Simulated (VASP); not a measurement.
## A VASP study of VGe3 (PBE + rVV10 + U): structure first, properties next

Wanted: the relaxed cell of VGe3 and its properties. The steps: relaxing cell and atoms (PBE + rVV10 + U), second relaxation, single point with fields (PBE + rVV10 + U), bands along the symmetry lines (PBE + rVV10 + U) and total and projected DOS (PBE + rVV10 + U). The start is a cell from a database of measured crystal structures.

Method: PBE with rVV10, DFT+U (V d 4 eV), spin-polarised from a ferromagnetic start; plane waves and PAW (Ge_d, V_sv), in VASP 6.6.1.

This is a report of a sequence of runs, with most program output left out.

The database entry behind the starting cell is an old determination (1944), so it need not match the best structure at ambient conditions.

### 1. Starting point

Before any relaxation, the start is as follows. Symmetry: Pm-3n, No. 223, cubic system. The conventional cell has a = 4.768 Å, b = 4.768 Å, c = 4.768 Å, α = 90.00°, β = 90.00°, γ = 90.00°. Ge has 2 Ge at 2.38 Å and 4 V at 2.67 Å nearest. Nearest to V lie 12 Ge at 2.67 Å. Farther neighbours are not listed.

Structure file:

```cif
data_structure
_symmetry_space_group_name_H-M 'Pm-3n'
_symmetry_Int_Tables_number 223
_cell_length_a 4.7680
_cell_length_b 4.7680
_cell_length_c 4.7680
_cell_angle_alpha 90.000
_cell_angle_beta 90.000
_cell_angle_gamma 90.000
_cell_volume 108.39
loop_
_atom_site_label
_atom_site_type_symbol
_atom_site_symmetry_multiplicity
_atom_site_Wyckoff_symbol
_atom_site_fract_x
_atom_site_fract_y
_atom_site_fract_z
_atom_site_occupancy
Ge1 Ge 6 c 0.00000 0.50000 0.25000 1
V1 V 2 a 0.50000 0.50000 0.50000 1
```

### 2. Relaxing cell and atoms (PBE + rVV10 + U)

Properties are meant for the cell that this level of theory prefers, so cell and atoms are relaxed first (ISIF = 3) until forces and stress are small; EDIFFG sets the threshold. PBE, the usual starting point, adds the gradient of the density. LUSE_VDW switches on a nonlocal correlation term for dispersion. A Hubbard U penalises fractional filling of the localised shell, which semilocal functionals favour.

INCAR

```
SYSTEM = VGe3
PREC = Accurate
ENCUT = 410
EDIFF = 1E-06
NELM = 100
ISMEAR = -1
SIGMA = 0.05
LREAL = .FALSE.
ALGO = Normal
GGA = PE
LUSE_VDW = .TRUE.
IVDW_NL = 2
BPARAM = 10
CPARAM = 0.0093
LASPH = .TRUE.
NBANDS = 72
ISPIN = 2
MAGMOM = 0 0 0 0 0 0 2 2
LDAU = .TRUE.
LDAUTYPE = 2
LDAUL = -1 2
LDAUU = 0 4
LDAUJ = 0 0
LDAUPRINT = 1
LMAXMIX = 4
LORBIT = 11
LWAVE = .FALSE.
LCHARG = .FALSE.
KPAR = 4
IBRION = 2
NSW = 60
ISIF = 3
EDIFFG = -0.01
```

POSCAR

```
VGe3
1.0
    4.7680000000      0.0000000000      0.0000000000
    0.0000000000      4.7680000000      0.0000000000
    0.0000000000      0.0000000000      4.7680000000
Ge V
6 2
Direct
    0.0000000000      0.5000000000      0.2500000000
    0.0000000000      0.5000000000      0.7500000000
    0.5000000000      0.2500000000      0.0000000000
    0.7500000000      0.0000000000      0.5000000000
    0.5000000000      0.7500000000      0.0000000000
    0.2500000000      0.0000000000      0.5000000000
    0.5000000000      0.5000000000      0.5000000000
    0.0000000000      0.0000000000      0.0000000000
```

KPOINTS

```
Automatic mesh
0
Gamma
4 4 4
0 0 0
```

Potentials, in the order of the species: Ge_d and V_sv (PBE family, release 64).

Started as:

```
> mpirun -np 4 vasp_std
```

Elapsed: 44 min, on 4 MPI ranks of AMD EPYC 7R43, shared host; peak memory 1.6 GiB; 2.9 h of CPU time.

The magnetic state follows from one typed start and may not be the lowest. The k-mesh is coarse for a metal. A U on the itinerant d states of such a compound is hard to justify; it moves the bands at the Fermi level and favours large moments. After so large a change of volume the plane waves of the start cell no longer fit, so the final stress carries a basis-set error. The run keeps the 48 symmetry operations of its start, so it cannot find a distortion of lower symmetry.

Step by step:

| step | energy less that of the first step (eV) | largest force (eV/Å) | pressure (GPa) | volume (Å³) |
| --- | --- | --- | --- | --- |
| 1 | 0.0000 | 0.0000 | 33.08 | 108.39 |
| 2 | -2.3013 | 0.0000 | -6.01 | 158.46 |
| 3 | -2.6524 | 0.0000 | 0.66 | 140.63 |
| 4 | -2.6547 | 0.0000 | -0.16 | 142.16 |
| 5 | -2.6545 | 0.0000 | 0.28 | 141.42 |
| 6 | -2.6545 | 0.0000 | 0.24 | 141.43 |
| 7 | -2.6546 | 0.0000 | 0.14 | 141.45 |
| 8 | -2.6546 | 0.0000 | 0.21 | 141.45 |
| 9 | -2.6546 | 0.0000 | 0.22 | 141.45 |
| 10 | -2.6546 | 0.0000 | 0.22 | 141.45 |
| 11 | -2.6546 | 0.0000 | 0.23 | 141.45 |
| 12 | -2.6546 | 0.0000 | 0.21 | 141.46 |
| 13 | -2.6546 | 0.0000 | 0.21 | 141.47 |
| 14 | -2.6546 | 0.0000 | 0.18 | 141.49 |
| 15 | -2.6547 | 0.0000 | 0.13 | 141.54 |
| 16 | -2.6548 | 0.0000 | 0.15 | 141.63 |
| 17 | -2.6548 | 0.0000 | 0.07 | 141.82 |

| conventional cell, symmetrised | before | after | change |
| --- | --- | --- | --- |
| a (Å) | 4.768 | 5.215 | +9.4 % |
| b (Å) | 4.768 | 5.215 | +9.4 % |
| c (Å) | 4.768 | 5.215 | +9.4 % |
| volume (Å³/atom) | 13.55 | 17.73 | +30.8 % |

The relaxed structure:

```
Ge V
1.0
     5.21494    0.00000    0.00000
     0.00000    5.21494    0.00000
     0.00000    0.00000    5.21494
Ge V
6 2
Direct
  0.00000 0.50000 0.25000
  0.00000 0.50000 0.75000
  0.50000 0.25000 0.00000
  0.75000 0.00000 0.50000
  0.50000 0.75000 0.00000
  0.25000 0.00000 0.50000
  0.50000 0.50000 0.50000
  0.00000 0.00000 0.00000
```

This step gave:

| Item | Value |
| --- | --- |
| electrons | 110 |
| bands | 72 |
| irreducible k-points | 10 |
| symmetry operations | 48 |
| free energy (TOTEN) | -33.67 eV |
| energy at zero smearing | -33.65 eV |
| Fermi energy | 7.421 eV |
| pressure | 0.07378 GPa |
| moment of the cell, from the last line of the log | 5.505 μB |
| metallic | yes |
| SCF cycles over all ionic steps | 165 |

Spin moment in the PAW sphere by atom:

| atom | spin moment in the PAW sphere (μB) |
| --- | --- |
| Ge1 | -0.03 |
| Ge2 | -0.03 |
| Ge3 | -0.03 |
| Ge4 | -0.03 |
| Ge5 | -0.03 |
| Ge6 | -0.03 |
| V7 | 2.54 |
| V8 | 2.54 |

It ends with forces that vanish by symmetry and a pressure of 0.07 GPa. The volume lies +30.8 % from that of the database's start. That is far more than a functional's usual error.

### 3. Second relaxation

A relaxation keeps the plane waves of the cell it began with, so it is repeated from the new cell, on a basis made for it.

INCAR is that of step 2.

Changes to POSCAR since step 2:

```diff
@@ -2,5 +2,5 @@
 1.0
-    4.7680000000      0.0000000000      0.0000000000
-    0.0000000000      4.7680000000      0.0000000000
-    0.0000000000      0.0000000000      4.7680000000
+    5.2149357320      0.0000000000      0.0000000000
+    0.0000000000      5.2149357320      0.0000000000
+    0.0000000000      0.0000000000      5.2149357320
 Ge V
```

KPOINTS is that of step 2.

Started as:

```
> mpirun -np 4 vasp_std
```

Run time: 14 min. Hardware: 4 MPI ranks; peak memory 1.8 GiB.

The steps of the relaxation:

| step | energy less that of the first step (eV) | largest force (eV/Å) | pressure (GPa) | volume (Å³) |
| --- | --- | --- | --- | --- |
| 1 | 0.0000 | 0.0000 | -0.43 | 141.82 |
| 2 | -0.0010 | 0.0000 | 0.10 | 140.86 |
| 3 | -0.0011 | 0.0000 | 0.04 | 141.03 |

| conventional cell, symmetrised | before | after | change |
| --- | --- | --- | --- |
| a (Å) | 5.215 | 5.205 | -0.2 % |
| b (Å) | 5.215 | 5.205 | -0.2 % |
| c (Å) | 5.215 | 5.205 | -0.2 % |
| volume (Å³/atom) | 17.73 | 17.63 | -0.6 % |

Final coordinates:

```
Ge V
1.0
     5.20520    0.00000    0.00000
     0.00000    5.20520    0.00000
     0.00000    0.00000    5.20520
Ge V
6 2
Direct
  0.00000 0.50000 0.25000
  0.00000 0.50000 0.75000
  0.50000 0.25000 0.00000
  0.75000 0.00000 0.50000
  0.50000 0.75000 0.00000
  0.25000 0.00000 0.50000
  0.50000 0.50000 0.50000
  0.00000 0.00000 0.00000
```

Numbers from this step:

```yaml
free_energy_toten: -33.78 eV
energy_at_zero_smearing: -33.77 eV
fermi_energy: 7.482 eV
pressure: 0.04322 GPa
moment_of_the_cell_from_the_last_line_of_the_log: 5.484 μB
scf_cycles_over_all_ionic_steps: 39
```

It ends with forces that vanish by symmetry and a pressure of 0.04 GPa.

### 4. Single point with fields (PBE + rVV10 + U)

A single point on the relaxed cell gives a clean self-consistent state, with density, ELF and potential written out.

Changes to INCAR since step 3:

```diff
@@ -27,7 +27,5 @@
 LWAVE = .FALSE.
-LCHARG = .FALSE.
-KPAR = 4
-IBRION = 2
-NSW = 60
-ISIF = 3
-EDIFFG = -0.01
+LCHARG = .TRUE.
+ISIF = 2
+LELF = .TRUE.
+LVHAR = .TRUE.
```

Changes to POSCAR since step 3:

```diff
@@ -2,5 +2,5 @@
 1.0
-    5.2149357320      0.0000000000      0.0000000000
-    0.0000000000      5.2149357320      0.0000000000
-    0.0000000000      0.0000000000      5.2149357320
+    5.2051962339      0.0000000000      0.0000000000
+    0.0000000000      5.2051962339      0.0000000000
+    0.0000000000      0.0000000000      5.2051962339
 Ge V
```

KPOINTS is that of step 3.

Started as:

```
> mpirun -np 4 vasp_std
```

Elapsed: 4.5 min, on 4 MPI ranks; peak memory 0.74 GiB.

With spin, VASP writes an ELF for each channel.

Numbers from this step:

| Quantity | Value |
| --- | --- |
| SCF cycles | 21 |
| pressure | -0.009056 GPa |

Valence electrons inside each PAW sphere by angular momentum. Sphere charges, by row:

| atom | s (e) | p (e) | d (e) | tot (e) |
| --- | --- | --- | --- | --- |
| Ge1 | 1.226 | 1.018 | 10.03 | 12.28 |
| Ge2 | 1.226 | 1.018 | 10.03 | 12.28 |
| Ge3 | 1.226 | 1.018 | 10.03 | 12.28 |
| Ge4 | 1.226 | 1.018 | 10.03 | 12.28 |
| Ge5 | 1.226 | 1.018 | 10.03 | 12.28 |
| Ge6 | 1.226 | 1.018 | 10.03 | 12.28 |
| V7 | 2.196 | 6.118 | 3.012 | 11.33 |
| V8 | 2.196 | 6.118 | 3.012 | 11.33 |

Spin density in the ac plane at fractional y = 0.000, with atoms of Ge and V within 0.2 Å of it.

Values in e/Å³, 14 rows by 14 columns, each cell a mean:
```
1.9 0.9 0.1 0.0 0.0 0.0 0.0 0.0 0.0 0.0 0.0 0.1 0.4 1.5
0.3 0.3 0.1 0.0 0.0 0.0 0.0 0.0 0.0 0.0 0.0 0.1 0.2 0.4
0.1 0.1 0.1 0.0 0.0 0.0 0.0 0.0 0.0 0.0 0.0 0.0 0.1 0.1
0.0 0.0 0.0 0.0 0.0 0.0 0.0 0.0 0.0 0.0 0.0 0.0 0.0 0.0
0.0 0.0 0.0 0.0 0.0 0.0 0.0 0.0 0.0 0.0 0.0 0.0 0.0 0.0
0.0 0.0 0.0 0.0 0.0 0.0 0.0 0.0 0.0 0.0 0.0 0.0 0.0 0.0
0.0 0.0 0.0 0.0 0.0 0.0 0.0 0.0 0.0 0.0 0.0 0.0 0.0 0.0
0.0 0.0 0.0 0.0 0.0 0.0 0.0 0.0 0.0 0.0 0.0 0.0 0.0 0.0
0.0 0.0 0.0 0.0 0.0 0.0 0.0 0.0 0.0 0.0 0.0 0.0 0.0 0.0
0.0 0.0 0.0 0.0 0.0 0.0 0.0 0.0 0.0 0.0 0.0 0.0 0.0 0.0
0.0 0.0 0.0 0.0 0.0 0.0 0.0 0.0 0.0 0.0 0.0 0.0 0.0 0.0
0.1 0.2 0.1 0.0 0.0 0.0 0.0 0.0 0.0 0.0 0.0 0.1 0.1 0.1
1.0 0.6 0.2 0.0 0.0 0.0 0.0 0.0 0.0 0.0 0.0 0.1 0.3 0.9
2.6 1.0 0.1 0.0 0.0 0.0 0.0 0.0 0.0 0.0 0.0 0.1 0.3 1.9
```
Columns run along a (5.2 Å), rows up along c (5.2 Å). Atoms in or near the plane, at fractional coordinates: Ge at (0.75, 0.50), Ge at (0.25, 0.50), V at (0.00, 0.00).

ELF of up spins in the ac plane at fractional y = 0.000, with atoms of Ge and V within 0.2 Å of it. It is the smooth field of the valence electrons, not physical close to the nuclei.

Ten even steps from '0' (0.09) to '9' (0.63), each cell a mean:
```
98215766663059
55224443443235
01343211124420
35775310146764
78876532467788
77634655653477
67342566633256
77422666642366
77766644565677
67876421356787
13554200135541
12233322233222
88215555553158
88105777773059
```
Columns run along a (5.2 Å), rows up along c (5.2 Å). Atoms in or near the plane, at fractional coordinates: Ge at (0.75, 0.50), Ge at (0.25, 0.50), V at (0.00, 0.00).

Electrostatic potential energy in the ac plane at fractional y = 0.000, with atoms of Ge and V within 0.2 Å of it. With pseudopotentials it is smooth inside the atoms' cores, unlike the true potential.

Ten even steps from '_' (-58 eV) to '@' (2 eV), each cell a mean:
```
__..**@@@@@@@@@@@@@@@@%%==__
--++%%@@@@@@@@@@@@@@@@@@##==
%%%%@@@@@@@@@@@@@@@@@@@@@@%%
@@@@@@@@@@@@@@@@@@@@@@@@@@@@
@@@@##****%%@@@@@@##****%%@@
@@##--..::++%%@@##--..::++%%
@@**..____--%%@@**..____--%%
@@**::__..==%%@@**::__..==%%
@@%%++--==##@@@@%%++--==##@@
@@@@%%%%%%@@@@@@@@@@%%%%@@@@
@@@@@@@@@@@@@@@@@@@@@@@@@@@@
++##@@@@@@@@@@@@@@@@@@@@%%**
..--##@@@@@@@@@@@@@@@@%%++..
__..++@@@@@@@@@@@@@@@@%%--__
```
Columns run along a (5.2 Å; values clipped at the 3rd and 97th percentile), rows up along c (5.2 Å). Atoms in or near the plane, at fractional coordinates: Ge at (0.75, 0.50), Ge at (0.25, 0.50), V at (0.00, 0.00).

In this run the pressure is -0.01 GPa, small enough to go on.

### 5. Bands along the symmetry lines (PBE + rVV10 + U)

The mesh alone shows little of the dispersion and can miss band extrema, so KPOINTS_OPT adds a path through the symmetry points after the self-consistent cycle.

Changes to INCAR since step 4:

```diff
@@ -15,5 +15,5 @@
 LASPH = .TRUE.
-NBANDS = 72
+NBANDS = 84
 ISPIN = 2
-MAGMOM = 0 0 0 0 0 0 2 2
+MAGMOM = -0.026 -0.026 -0.026 -0.026 -0.026 -0.026 2.535 2.535
 LDAU = .TRUE.
@@ -27,5 +27,3 @@
 LWAVE = .FALSE.
-LCHARG = .TRUE.
-ISIF = 2
-LELF = .TRUE.
-LVHAR = .TRUE.
+LCHARG = .FALSE.
+KPAR = 4
```

POSCAR is that of step 4.

KPOINTS is that of step 4.

KPOINTS_OPT

```
Line mode
12
Line-mode
Reciprocal
  0.00000000   0.00000000   0.00000000 GAMMA
  0.00000000   0.50000000   0.00000000 X

  0.00000000   0.50000000   0.00000000 X
  0.50000000   0.50000000   0.00000000 M

  0.50000000   0.50000000   0.00000000 M
  0.00000000   0.00000000   0.00000000 GAMMA

  0.00000000   0.00000000   0.00000000 GAMMA
  0.50000000   0.50000000   0.50000000 R

  0.50000000   0.50000000   0.50000000 R
  0.00000000   0.50000000   0.00000000 X

  0.50000000   0.50000000   0.00000000 M
  0.50000000   0.50000000   0.50000000 R
```

Started as:

```
> mpirun -np 4 vasp_std
```

Run time: 18 min. Hardware: 4 MPI ranks; peak memory 1.9 GiB; 73 min of CPU time.

Spin-orbit coupling is off here; it would split degenerate levels.

Numbers from this step:

```yaml
bands: 84
pressure: -0.006549 GPa
```

Spin up. Electronic bands along the path, in eV, zero at the Fermi level; # counts the bands kept:

| point | #14 | #15 | #16 | #17 | #18 | #19 | #20 | #21 |
| --- | --- | --- | --- | --- | --- | --- | --- | --- |
| Γ | -1.99 | -1.99 | -1.99 | 0.52 | 0.52 | 0.52 | 1.26 | 1.26 |
| 0.45 of the way | -1.55 | -1.55 | -0.85 | -0.84 | -0.15 | -0.15 | 1.31 | 1.34 |
| X | -1.33 | -1.29 | -1.29 | -0.19 | -0.19 | 0.98 | 0.98 | 1.71 |
| 0.55 of the way | -1.55 | -1.49 | -1.43 | -0.49 | 0.01 | 0.70 | 0.80 | 1.38 |
| M | -1.71 | -1.16 | -1.16 | -0.57 | 0.39 | 0.44 | 1.26 | 1.26 |
| 0.55 of the way | -1.49 | -1.36 | -1.12 | -0.63 | -0.46 | -0.01 | 1.18 | 1.23 |
| Γ | -1.99 | -1.99 | -1.99 | 0.52 | 0.52 | 0.52 | 1.26 | 1.26 |
| 0.45 of the way | -1.74 | -1.71 | -0.62 | -0.62 | 0.13 | 0.13 | 1.04 | 1.04 |
| R | -0.85 | -0.85 | -0.85 | 1.25 | 1.25 | 1.25 | 1.25 | 1.25 |
| 0.45 of the way | -1.44 | -1.20 | -1.20 | -0.13 | -0.13 | 0.69 | 0.69 | 2.15 |
| X | -1.33 | -1.29 | -1.29 | -0.19 | -0.19 | 0.98 | 0.98 | 1.71 |
| jump to M | -1.71 | -1.16 | -1.16 | -0.57 | 0.39 | 0.44 | 1.26 | 1.26 |
| 0.45 of the way | -1.32 | -1.03 | -1.03 | -0.41 | 0.08 | 0.74 | 1.47 | 1.47 |
| R | -0.85 | -0.85 | -0.85 | 1.25 | 1.25 | 1.25 | 1.25 | 1.25 |

Of the projections kept (Ge, V), the largest for each band there; the rest of the weight can lie on other orbitals:

| point | #14 | #15 | #16 | #17 | #18 | #19 | #20 | #21 |
| --- | --- | --- | --- | --- | --- | --- | --- | --- |
| Γ | V 0.95 | V 0.95 | V 0.95 | Ge 0.79 | Ge 0.79 | Ge 0.79 | V 0.92 | V 0.92 |
| X | V 0.87 | V 0.91 | V 0.91 | Ge 0.81 | Ge 0.81 | V 0.84 | V 0.84 | Ge 0.75 |
| M | V 0.99 | V 0.68 | V 0.68 | V 0.84 | V 0.81 | Ge 0.97 | V 0.85 | V 0.85 |
| Γ | V 0.95 | V 0.95 | V 0.95 | Ge 0.79 | Ge 0.79 | Ge 0.79 | V 0.92 | V 0.92 |
| R | V 0.79 | V 0.79 | V 0.79 | Ge 0.98 | Ge 0.98 | Ge 0.98 | Ge 0.98 | Ge 0.98 |
| X | V 0.87 | V 0.91 | V 0.91 | Ge 0.81 | Ge 0.81 | V 0.84 | V 0.84 | Ge 0.75 |

Spin down. The electronic bands at the labelled points (eV, zero at the Fermi level; # counts the bands kept):

| point | #9 | #10 | #11 | #12 | #13 | #14 | #15 | #16 |
| --- | --- | --- | --- | --- | --- | --- | --- | --- |
| Γ | -2.63 | -2.63 | -1.28 | -1.28 | -1.28 | 0.88 | 0.88 | 0.88 |
| 0.45 of the way | -2.77 | -1.03 | -0.68 | -0.64 | -0.64 | -0.02 | 1.15 | 1.43 |
| X | -1.00 | -1.00 | -0.12 | -0.12 | -0.12 | -0.12 | 1.08 | 1.08 |
| 0.55 of the way | -2.09 | -1.86 | -1.57 | -1.37 | 0.46 | 0.89 | 2.15 | 2.27 |
| M | -2.41 | -2.41 | -0.24 | -0.24 | 0.44 | 1.58 | 1.58 | 1.63 |
| 0.55 of the way | -2.19 | -1.91 | -1.49 | -0.59 | -0.14 | 0.62 | 1.02 | 1.12 |
| Γ | -2.63 | -2.63 | -1.28 | -1.28 | -1.28 | 0.88 | 0.88 | 0.88 |
| 0.45 of the way | -1.97 | -1.71 | -1.71 | -0.56 | 0.12 | 0.12 | 1.42 | 1.53 |
| R | 0.50 | 0.50 | 1.18 | 1.18 | 1.18 | 1.18 | 1.18 | 1.18 |
| 0.45 of the way | -1.63 | -1.63 | -0.20 | -0.20 | 0.54 | 0.54 | 1.68 | 1.68 |
| X | -1.00 | -1.00 | -0.12 | -0.12 | -0.12 | -0.12 | 1.08 | 1.08 |
| jump to M | -2.41 | -2.41 | -0.24 | -0.24 | 0.44 | 1.58 | 1.58 | 1.63 |
| 0.45 of the way | -0.91 | -0.91 | -0.02 | -0.02 | 0.60 | 1.46 | 1.75 | 1.75 |
| R | 0.50 | 0.50 | 1.18 | 1.18 | 1.18 | 1.18 | 1.18 | 1.18 |

Of the projections kept (Ge, V), the largest for each band there; the rest of the weight can lie on other orbitals:

| point | #9 | #10 | #11 | #12 | #13 | #14 | #15 | #16 |
| --- | --- | --- | --- | --- | --- | --- | --- | --- |
| Γ | Ge 0.99 | Ge 0.99 | Ge 0.66 | Ge 0.66 | Ge 0.66 | Ge 0.84 | Ge 0.84 | Ge 0.84 |
| X | Ge 0.71 | Ge 0.71 | Ge 0.91 | Ge 0.91 | Ge 0.60 | Ge 0.60 | Ge 0.74 | Ge 0.74 |
| M | Ge 0.88 | Ge 0.88 | Ge 0.62 | Ge 0.62 | Ge 0.98 | V 0.61 | V 0.61 | Ge 0.99 |
| Γ | Ge 0.99 | Ge 0.99 | Ge 0.66 | Ge 0.66 | Ge 0.66 | Ge 0.84 | Ge 0.84 | Ge 0.84 |
| R | V 0.60 | V 0.60 | Ge 0.92 | Ge 0.92 | Ge 0.92 | Ge 0.92 | Ge 0.92 | Ge 0.92 |
| X | Ge 0.71 | Ge 0.71 | Ge 0.91 | Ge 0.91 | Ge 0.60 | Ge 0.60 | Ge 0.74 | Ge 0.74 |

There is no gap at this level.

### 6. Total and projected DOS (PBE + rVV10 + U)

Here the states are counted by energy and projected on the atoms. The mesh is finer than in the run before.

Changes to INCAR since step 5:

```diff
@@ -5,3 +5,3 @@
 NELM = 100
-ISMEAR = -1
+ISMEAR = -5
 SIGMA = 0.05
@@ -29 +29,2 @@
 KPAR = 4
+NEDOS = 2001
```

POSCAR is that of step 5.

KPOINTS

```
Automatic mesh
0
Gamma
6 6 6
0 0 0
```

Started as:

```
> mpirun -np 4 vasp_std
```

The job ended after 3.1 min (4 MPI ranks).

The run was stopped at its time limit, by a STOPCAR file.

More ranks or a longer limit would be the way on.

### 7. Summary of results

```yaml
relaxed_volume: 17.63 Å³/atom
relaxed_conventional_cell_a_b_c: 5.205, 5.205, 5.205 Å
space_group_after_relaxing_within_0p02_a: Pm-3n (No. 223)
moment_of_the_cell_4x4x4_mesh: 5.48 μB
largest_site_moment_4x4x4_mesh: 2.54 μB on V7
band_gap: none, a metal
```

In words: With PBE + rVV10 + U, VGe3 relaxes to 17.63 Å³/atom in space group Pm-3n, comes out as a metal and keeps moments of up to 2.54 μB (4×4×4 mesh). Against the listed cell the volume lies +30.1 %. That is far more than a functional's usual error: the listed cell, the magnetic state or a missing interaction may be at fault. Not obtained: total and projected DOS (PBE + rVV10 + U), because the run hit its time limit. Bands along the symmetry lines (PBE + rVV10 + U), spin up: Of the bands kept, 3 cross the Fermi level on this path. Bands along the symmetry lines (PBE + rVV10 + U), spin down: Of the bands kept, 8 cross the Fermi level on this path. Spin-orbit coupling is left out; it would split some degenerate bands. The k-sampling is coarse for a metal, so the Fermi level, moments, pressures and the shape of the cell carry errors. Only the typed magnetic starts were tried, so the magnetic ground state may differ and with it the other results. In such a metal, moments, volume and the states at the Fermi level hinge on the chosen U. No search among competing phases was made, and a listed structure need not be the one stable at ambient conditions. All values are for a static lattice at zero temperature.

[Lines on the potential files, build, host, timing and source positions are cut from VASP's logs without a mark.]

[Logs are printed without paths, hosts, clocks, repeated set-up lines and the standing remarks that a program may print on its own settings, such as how far it seeks lower states.]

[Hosts, paths, dates, database ids (printed as entryN), source tags and the programs' standing remarks are cut or masked in the printed files.]

[A measured line is paired with the nearest computed mode of its activity, which favours agreement.]

[In band tables of VASP the shares of atoms and orbitals are scaled to a sum of 1 inside the atoms' spheres.]
